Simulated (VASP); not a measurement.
# YB6 (Pm-3m) in VASP: a series of runs

Runs on YB6. Level: r2SCAN. Tasks: single point.

All numbers are computed with VASP 6.6.1; they aren't measurements. Logs are shortened: lines on timing, memory, paths and dates and some standing lists are left out, and cuts for length are marked.

### Step 1. The cell of the first run

It takes space group Pm-3m (No. 221, cubic). The conventional cell has a = 3.919 Å, b = 3.919 Å, c = 3.919 Å, α = 90.00°, β = 90.00°, γ = 90.00°. Within 3.8 Å of Y (site symmetry m-3m) lie 24 B at 2.88 Å. B (site symmetry 4mm) has 5 B at 1.55 to 1.68 Å within 2.1 Å.

### Step 2. Single point, r2SCAN (volume scaled by 0.88, then relaxed in part)

POSCAR reads:

```
YB6
1.0
    3.9185634457      0.0000000000      0.0000000000
    0.0000000000      3.9185634457      0.0000000000
    0.0000000000      0.0000000000      3.9185634457
Y B
1 6
Direct
    0.0000000000      0.0000000000      0.0000000000
    0.1975571437      0.5000000000      0.5000000000
    0.5000000000      0.1975571437      0.5000000000
    0.8024428563      0.5000000000      0.5000000000
    0.5000000000      0.8024428563      0.5000000000
    0.5000000000      0.5000000000      0.1975571437
    0.5000000000      0.5000000000      0.8024428563
```

INCAR.step1 reads:

```
SYSTEM = YB6
PREC     = Accurate       ! precision mode
ENCUT    = 520            ! plane-wave cutoff, eV
ISMEAR   = 0              ! smearing method
SIGMA    = 0.1            ! smearing width, eV
LREAL    = .FALSE.        ! projectors in reciprocal space
LASPH    = .TRUE.         ! aspherical terms in the spheres
NELM     = 80             ! most SCF steps
NBANDS   = 24             ! bands
GGA      = PE             ! functional
ALGO     = Normal         ! electronic algorithm
EDIFF    = 1E-4           ! SCF threshold, eV
LWAVE    = .TRUE.         ! write WAVECAR
LCHARG   = .FALSE.        ! write CHGCAR
```

INCAR.step2 reads:

```
SYSTEM = YB6
PREC     = Accurate       ! precision mode
ENCUT    = 520            ! plane-wave cutoff, eV
EDIFF    = 1E-6           ! SCF threshold, eV
ISMEAR   = 0              ! smearing method
SIGMA    = 0.1            ! smearing width, eV
LREAL    = .FALSE.        ! projectors in reciprocal space
LASPH    = .TRUE.         ! aspherical terms in the spheres
NELM     = 80             ! most SCF steps
ALGO     = Normal         ! electronic algorithm
ISIF     = 2              ! what is computed and relaxed
LWAVE    = .FALSE.        ! write WAVECAR
LCHARG   = .TRUE.         ! write CHGCAR
METAGGA  = R2SCAN         ! meta-GGA
LMIXTAU  = .TRUE.       
LELF     = .TRUE.         ! ELF
LVHAR    = .TRUE.       
NBANDS   = 24             ! bands
ISTART   = 1
```

KPOINTS reads:

```
Automatic mesh
0
G
  10 10 10
  0 0 0
```

Potentials or basis: VASP PAW PBE potentials, release 64 (Y_sv, B).

Run with:

```console
$ cat potpaw_PBE.64/Y_sv/POTCAR potpaw_PBE.64/B/POTCAR > POTCAR
$ cp INCAR.step1 INCAR
$ mpirun -np 1 vasp_std > vasp.out
$ cp INCAR.step2 INCAR
$ mpirun -np 1 vasp_std > vasp.out
```

OUTCAR:

```text
SYSTEM = YB6
   PREC = Accurate
   ENCUT = 520
   EDIFF = 1E-6
   ISMEAR = 0
   LREAL = .FALSE.
   LASPH = .TRUE.
   NELM = 80
   ISIF = 2
   METAGGA = R2SCAN
   ISTART = 1

 ion  position               nearest neighbor table
   1  0.000  0.000  0.000-   2 2.88   3 2.88   4 2.88   5 2.88   6 2.88   7 2.88   2 2.88   3 2.88
                             4 2.88   5 2.88   2 2.88   4 2.88   6 2.88   7 2.88   2 2.88   4 2.88
   2  0.198  0.500  0.500-   4 1.55   3 1.68   5 1.68   6 1.68   7 1.68   1 2.88   1 2.88   1 2.88
                             1 2.88
   3  0.500  0.198  0.500-   5 1.55   4 1.68   2 1.68   6 1.68   7 1.68   1 2.88   1 2.88   1 2.88
                             1 2.88
   4  0.802  0.500  0.500-   2 1.55   3 1.68   5 1.68   6 1.68   7 1.68   1 2.88   1 2.88   1 2.88
                             1 2.88
   5  0.500  0.802  0.500-   3 1.55   2 1.68   4 1.68   6 1.68   7 1.68   1 2.88   1 2.88   1 2.88
                             1 2.88
   6  0.500  0.500  0.198-   7 1.55   3 1.68   4 1.68   5 1.68   2 1.68   1 2.88   1 2.88   1 2.88
                             1 2.88
   7  0.500  0.500  0.802-   6 1.55   3 1.68   4 1.68   5 1.68   2 1.68   1 2.88   1 2.88   1 2.88
                             1 2.88

  LATTYP: Found a simple cubic cell.
 ALAT       =     3.9185634457

  Lattice vectors:

 A1 = (   3.9185634457,   0.0000000000,   0.0000000000)
 A2 = (   0.0000000000,   3.9185634457,   0.0000000000)
 A3 = (   0.0000000000,   0.0000000000,   3.9185634457)

Analysis of symmetry for initial positions (statically):
=====================================================================
 Subroutine PRICEL returns:
 Original cell was already a primitive cell.

 Routine SETGRP: Setting up the symmetry group for a
 simple cubic supercell.

 Subroutine GETGRP returns: Found 48 space group operations
 (whereof 48 operations were pure point group operations)
 out of a pool of 48 trial point group operations.

The static configuration has the point symmetry O_h .

Analysis of symmetry for dynamics (positions and initial velocities):
=====================================================================
 Subroutine PRICEL returns:
 Original cell was already a primitive cell.

 Routine SETGRP: Setting up the symmetry group for a
 simple cubic supercell.

 Subroutine GETGRP returns: Found 48 space group operations
 (whereof 48 operations were pure point group operations)
 out of a pool of 48 trial point group operations.

The dynamic configuration has the point symmetry O_h .

 Subroutine INISYM returns: Found 48 space group operations
 (whereof 48 operations are pure point group operations),
 and found     1 'primitive' translations

----------------------------------------------------------------------------------------

                                     Primitive cell

  volume of cell :      60.1701

  direct lattice vectors                    reciprocal lattice vectors
     3.918563446  0.000000000  0.000000000     0.255195562  0.000000000  0.000000000
     0.000000000  3.918563446  0.000000000     0.000000000  0.255195562  0.000000000
     0.000000000  0.000000000  3.918563446     0.000000000  0.000000000  0.255195562

  length of vectors
     3.918563446  3.918563446  3.918563446     0.255195562  0.255195562  0.255195562

  position of ions in fractional coordinates (direct lattice)
     0.000000000  0.000000000  0.000000000
     0.197557144  0.500000000  0.500000000
     0.500000000  0.197557144  0.500000000
     0.802442856  0.500000000  0.500000000
     0.500000000  0.802442856  0.500000000
     0.500000000  0.500000000  0.197557144
     0.500000000  0.500000000  0.802442856

  ion indices of the primitive-cell ions
   primitive index   ion index
                 1           1
                 2           2
                 3           3
                 4           4
                 5           5
                 6           6
                 7           7

----------------------------------------------------------------------------------------

 KPOINTS: Automatic mesh

Automatic generation of k-mesh.
 Grid dimensions read from file:
 generate k-points for:   10   10   10

 Generating k-lattice:

  Cartesian coordinates                     Fractional coordinates (reciprocal lattice)
     0.025519556  0.000000000  0.000000000     0.100000000  0.000000000  0.000000000
     0.000000000  0.025519556  0.000000000     0.000000000  0.100000000  0.000000000
     0.000000000  0.000000000  0.025519556     0.000000000  0.000000000  0.100000000

  Length of vectors
     0.025519556  0.025519556  0.025519556

  Shift w.r.t. Gamma in fractional coordinates (k-lattice)
     0.000000000  0.000000000  0.000000000

 Subroutine IBZKPT returns following result:
 ===========================================

 Found     56 irreducible k-points:

 Following reciprocal coordinates:
            Coordinates               Weight
  0.000000  0.000000  0.000000      1.000000
  0.100000  0.000000  0.000000      6.000000
  0.200000  0.000000  0.000000      6.000000
  0.300000  0.000000  0.000000      6.000000
  0.400000  0.000000  0.000000      6.000000
  0.500000  0.000000  0.000000      3.000000
[... 16 lines left out ...]
  0.200000  0.100000  0.100000     24.000000
  0.300000  0.100000  0.100000     24.000000
 [... further k-points ...]
   k-points           NKPTS =     56   k-points in BZ     NKDIM =     56   number of bands    NBANDS=     24
   number of dos      NEDOS =    301   number of ions     NIONS =      7
   total plane-waves  NPLWV =  27000
   dimension x,y,z NGX =    30 NGY =   30 NGZ =   30
   dimension x,y,z NGXF=    60 NGYF=   60 NGZF=   60
   ions per type =               1   6
   NGX,Y,Z   is equivalent  to a cutoff of  12.73, 12.73, 12.73 a.u.
   NGXF,Y,Z  is equivalent  to a cutoff of  25.46, 25.46, 25.46 a.u.
 SYSTEM =  YB6
   PREC   = accura    normal or accurate (medium, high low for compatibility)
   ISTART =      1    job   : 0-new  1-cont  2-samecut
   ICHARG =      0    charge: 1-file 2-atom 10-const
   ISPIN  =      1    spin polarized calculation?
   LNONCOLLINEAR =      F non collinear calculations
   LSORBIT =      F    spin-orbit coupling
   LASPH  =      T    aspherical Exc in radial PAW
   ENCUT  =  520.0 eV  38.22 Ry    6.18 a.u.   7.29  7.29  7.29*2*pi/ulx,y,z
   NELM   =     80;   NELMIN=  2; NELMDL=  0     # of ELM steps
   EDIFF  = 0.1E-05   stopping-criterion for ELM
   LREAL  =      F    real-space projection
   EDIFFG = 0.1E-04   stopping-criterion for IOM
   NSW    =      0    number of steps for IOM
   IBRION =     -1    ionic relax: 0-MD 1-quasi-New 2-CG
   NFREE  =      0    steps in history (QN), initial steepest desc. (CG)
   ISIF   =      2    stress and relaxation
   ISYM   =      2    0-nonsym 1-usesym 2-fastsym
   POTIM  = 0.5000    time-step for ionic-motion
   TEBEG  =    0.0;   TEEND  =   0.0 temperature during run
   PSTRESS=    0.0 pullay stress
   NELECT =      29.0000    total number of electrons
   NUPDOWN=      -1.0000    fix difference up-down
   EMIN   =  10.00;   EMAX   =-10.00  energy-range for DOS
   EFERMI =   0.00;   METHOD = LEGACY
   ISMEAR =     0;   SIGMA  =   0.10  broadening in eV -4-tet -1-fermi 0-gaus
   EFERMI_NEDOS =   21; number of points for ismear=-14 and -15
   IALGO  =     38    algorithm
   IMIX   =      4    mixing-type and parameters
     AMIX     =   0.40;   BMIX     =  1.00
     AMIX_MAG =   1.60;   BMIX_MAG =  1.00
  volume/ion in A,a.u.               =       8.60        58.01
  Fermi-wavevector in a.u.,A,eV,Ry     =   1.283553  2.425564 22.415726  1.647509
  Thomas-Fermi vector in A             =   2.415799
   LORBIT       =      0    0 simple, 1 ext, 2 COOP (PROOUT), +10 PAW based schemes
   METAGGA = R2SCAN    functional components
   LHFCALC =     F    Hartree Fock is set to
   AEXX    =    0.0000 exact exchange contribution
   IVDW    =     0    specifies the selected vdW correction
   LEPSILON=     F    determine dielectric tensor
   LRPA    =     F    only Hartree local field effects (RPA)
 non-spin polarized calculation
 Gauss-broadening in eV      SIGMA  =   0.10
  energy-cutoff  :      520.00
  volume of cell :       60.17
 maximum number of plane-waves:      1647
 NGX is ok and might be reduce to    30
   NGX = 15   NGY = 15   NGZ = 15

 number of electron      28.9999999 magnetization

 Free energy of the ion-electron system (eV)
  ---------------------------------------------------
  ext. energy  EPLUGINS =         0.00000000
  ---------------------------------------------------
  free energy    TOTEN  =       -66.92411260 eV

  energy without entropy =      -66.91975588  energy(sigma->0) =      -66.92193424

 E-fermi :   7.7564     XC(G=0): -12.4639

 val. band max:        7.6172910994   @ k =   0.1000   0.0000   0.0000
 cond. band min:       7.7673371915   @ k =   0.4000   0.3000   0.1000
 fundamental gap:      0.1500460921
 Fermi energy:         7.7564072231

 k-point     1 :       0.0000    0.0000    0.0000
  band No.  band energies     occupation
      1     -37.7804      2.00000
      2     -17.0934      2.00000
      3     -17.0934      2.00000
      4     -17.0934      2.00000
      5     -10.3812      2.00000
      6      -2.1107      2.00000
[... 16 lines left out ...]
     23      13.8110      0.00000
     24      14.9921      0.00000

 k-point     2 :       0.1000    0.0000    0.0000
  band No.  band energies     occupation
      1     -37.7796      2.00000
      2     -17.1138      2.00000
      3     -17.0911      2.00000
      4     -17.0911      2.00000
      5     -10.3291      2.00000
      6      -2.6345      2.00000
[... 16 lines left out ...]
     23      13.3021      0.00000
     24      15.4722      0.00000
[... 565 lines left out ...]
     23      13.1613      0.00000
     24      15.2741      0.00000

 k-point    24 :       0.3000    0.1000    0.1000
  band No.  band energies     occupation
      1     -37.7735      2.00000
      2     -17.2222      2.00000
      3     -17.0950      2.00000
      4     -17.0910      2.00000
      5      -9.9383      2.00000
      6      -4.1543      2.00000
[... 16 lines left out ...]
     23      13.6144      0.00000
     24      15.7211      0.00000

 [... further k-points ...]

------------------------ aborting loop because EDIFF is reached ----------------------------------------

  FORCE on cell =-STRESS in cart. coord.  units (eV):
  Direction    XX          YY          ZZ          XY          YZ          ZX
  --------------------------------------------------------------------------------------
  -------------------------------------------------------------------------------------
  Total       10.8740779     10.8740779     10.8740779      0.0000000     -0.0000000     -0.0000000
  in kB      289.5492034    289.5492034    289.5492034      0.0000000     -0.0000000     -0.0000000
  external PRESSURE =     289.5492034 kB  Pullay stress =       0.0000000 kB

 VOLUME and BASIS-vectors are now :
 -----------------------------------------------------------------------------
  energy-cutoff  :      520.00
  volume of cell :       60.17
      direct lattice vectors                 reciprocal lattice vectors
     3.918563446  0.000000000  0.000000000     0.255195562  0.000000000  0.000000000
     0.000000000  3.918563446  0.000000000     0.000000000  0.255195562  0.000000000
     0.000000000  0.000000000  3.918563446     0.000000000  0.000000000  0.255195562

 POSITION                                       TOTAL-FORCE (eV/Angst)
 -----------------------------------------------------------------------------------
      0.00000      0.00000      0.00000        -0.000000     -0.000000      0.000000
      0.77414      1.95928      1.95928        -0.056158      0.000000     -0.000000
      1.95928      0.77414      1.95928        -0.000000     -0.056158     -0.000000
      3.14442      1.95928      1.95928         0.056158     -0.000000      0.000000
      1.95928      3.14442      1.95928        -0.000000      0.056158     -0.000000
      1.95928      1.95928      0.77414        -0.000000      0.000000     -0.056158
      1.95928      1.95928      3.14442        -0.000000     -0.000000      0.056158
 -----------------------------------------------------------------------------------
    total drift:                                0.000000      0.000000     -0.000000

  FREE ENERGIE OF THE ION-ELECTRON SYSTEM (eV)
  ---------------------------------------------------
  free  energy   TOTEN  =       -66.9241126028 eV

  energy  without entropy=      -66.9197558769  energy(sigma->0) =      -66.92193424
```

It took 2.1 min on 1 thread of Intel Xeon 6975P-C (Granite Rapids), shared host; peak memory 0.23 GiB.

What came out:

| Quantity | Value |
| --- | --- |
| Free energy | -66.9241 eV |
| Pressure | 29.0 GPa |
| Largest force | 0.056 eV/Å |

Forces on the atoms (eV/Å):
```
Y    0.000  0.000  0.000
B   -0.056  0.000  0.000
B    0.000 -0.056  0.000
B    0.056  0.000  0.000
B    0.000  0.056  0.000
B    0.000  0.000 -0.056
B    0.000  0.000  0.056
```

Levels at points of the mesh, in eV from the Fermi level:
| k point | band 10 | band 11 | band 12 | band 13 | band 14 | band 15 | band 16 | band 17 | band 18 | band 19 |
| --- | --- | --- | --- | --- | --- | --- | --- | --- | --- | --- |
| (0.00, 0.00, 0.00) | -8.08 | -8.08 | -2.29 | -2.29 | -2.29 | 1.01 | 1.01 | 1.01 | 1.34 | 1.34 |
| (0.50, 0.00, 0.00) | -7.40 | -4.57 | -4.57 | -3.88 | -3.12 | -1.53 | 1.52 | 1.52 | 1.90 | 2.92 |
| (0.50, 0.50, 0.00) | -7.62 | -5.44 | -5.44 | -3.45 | -3.45 | 1.79 | 1.79 | 2.33 | 2.77 | 3.25 |
| (0.50, 0.50, 0.50) | -6.82 | -6.82 | -2.88 | -2.88 | -2.88 | 3.44 | 3.44 | 3.75 | 4.02 | 4.02 |

Caveat: the PAW data sets were made with another functional, which shifts forces and pressure a little.

[end of part 1 of 3]
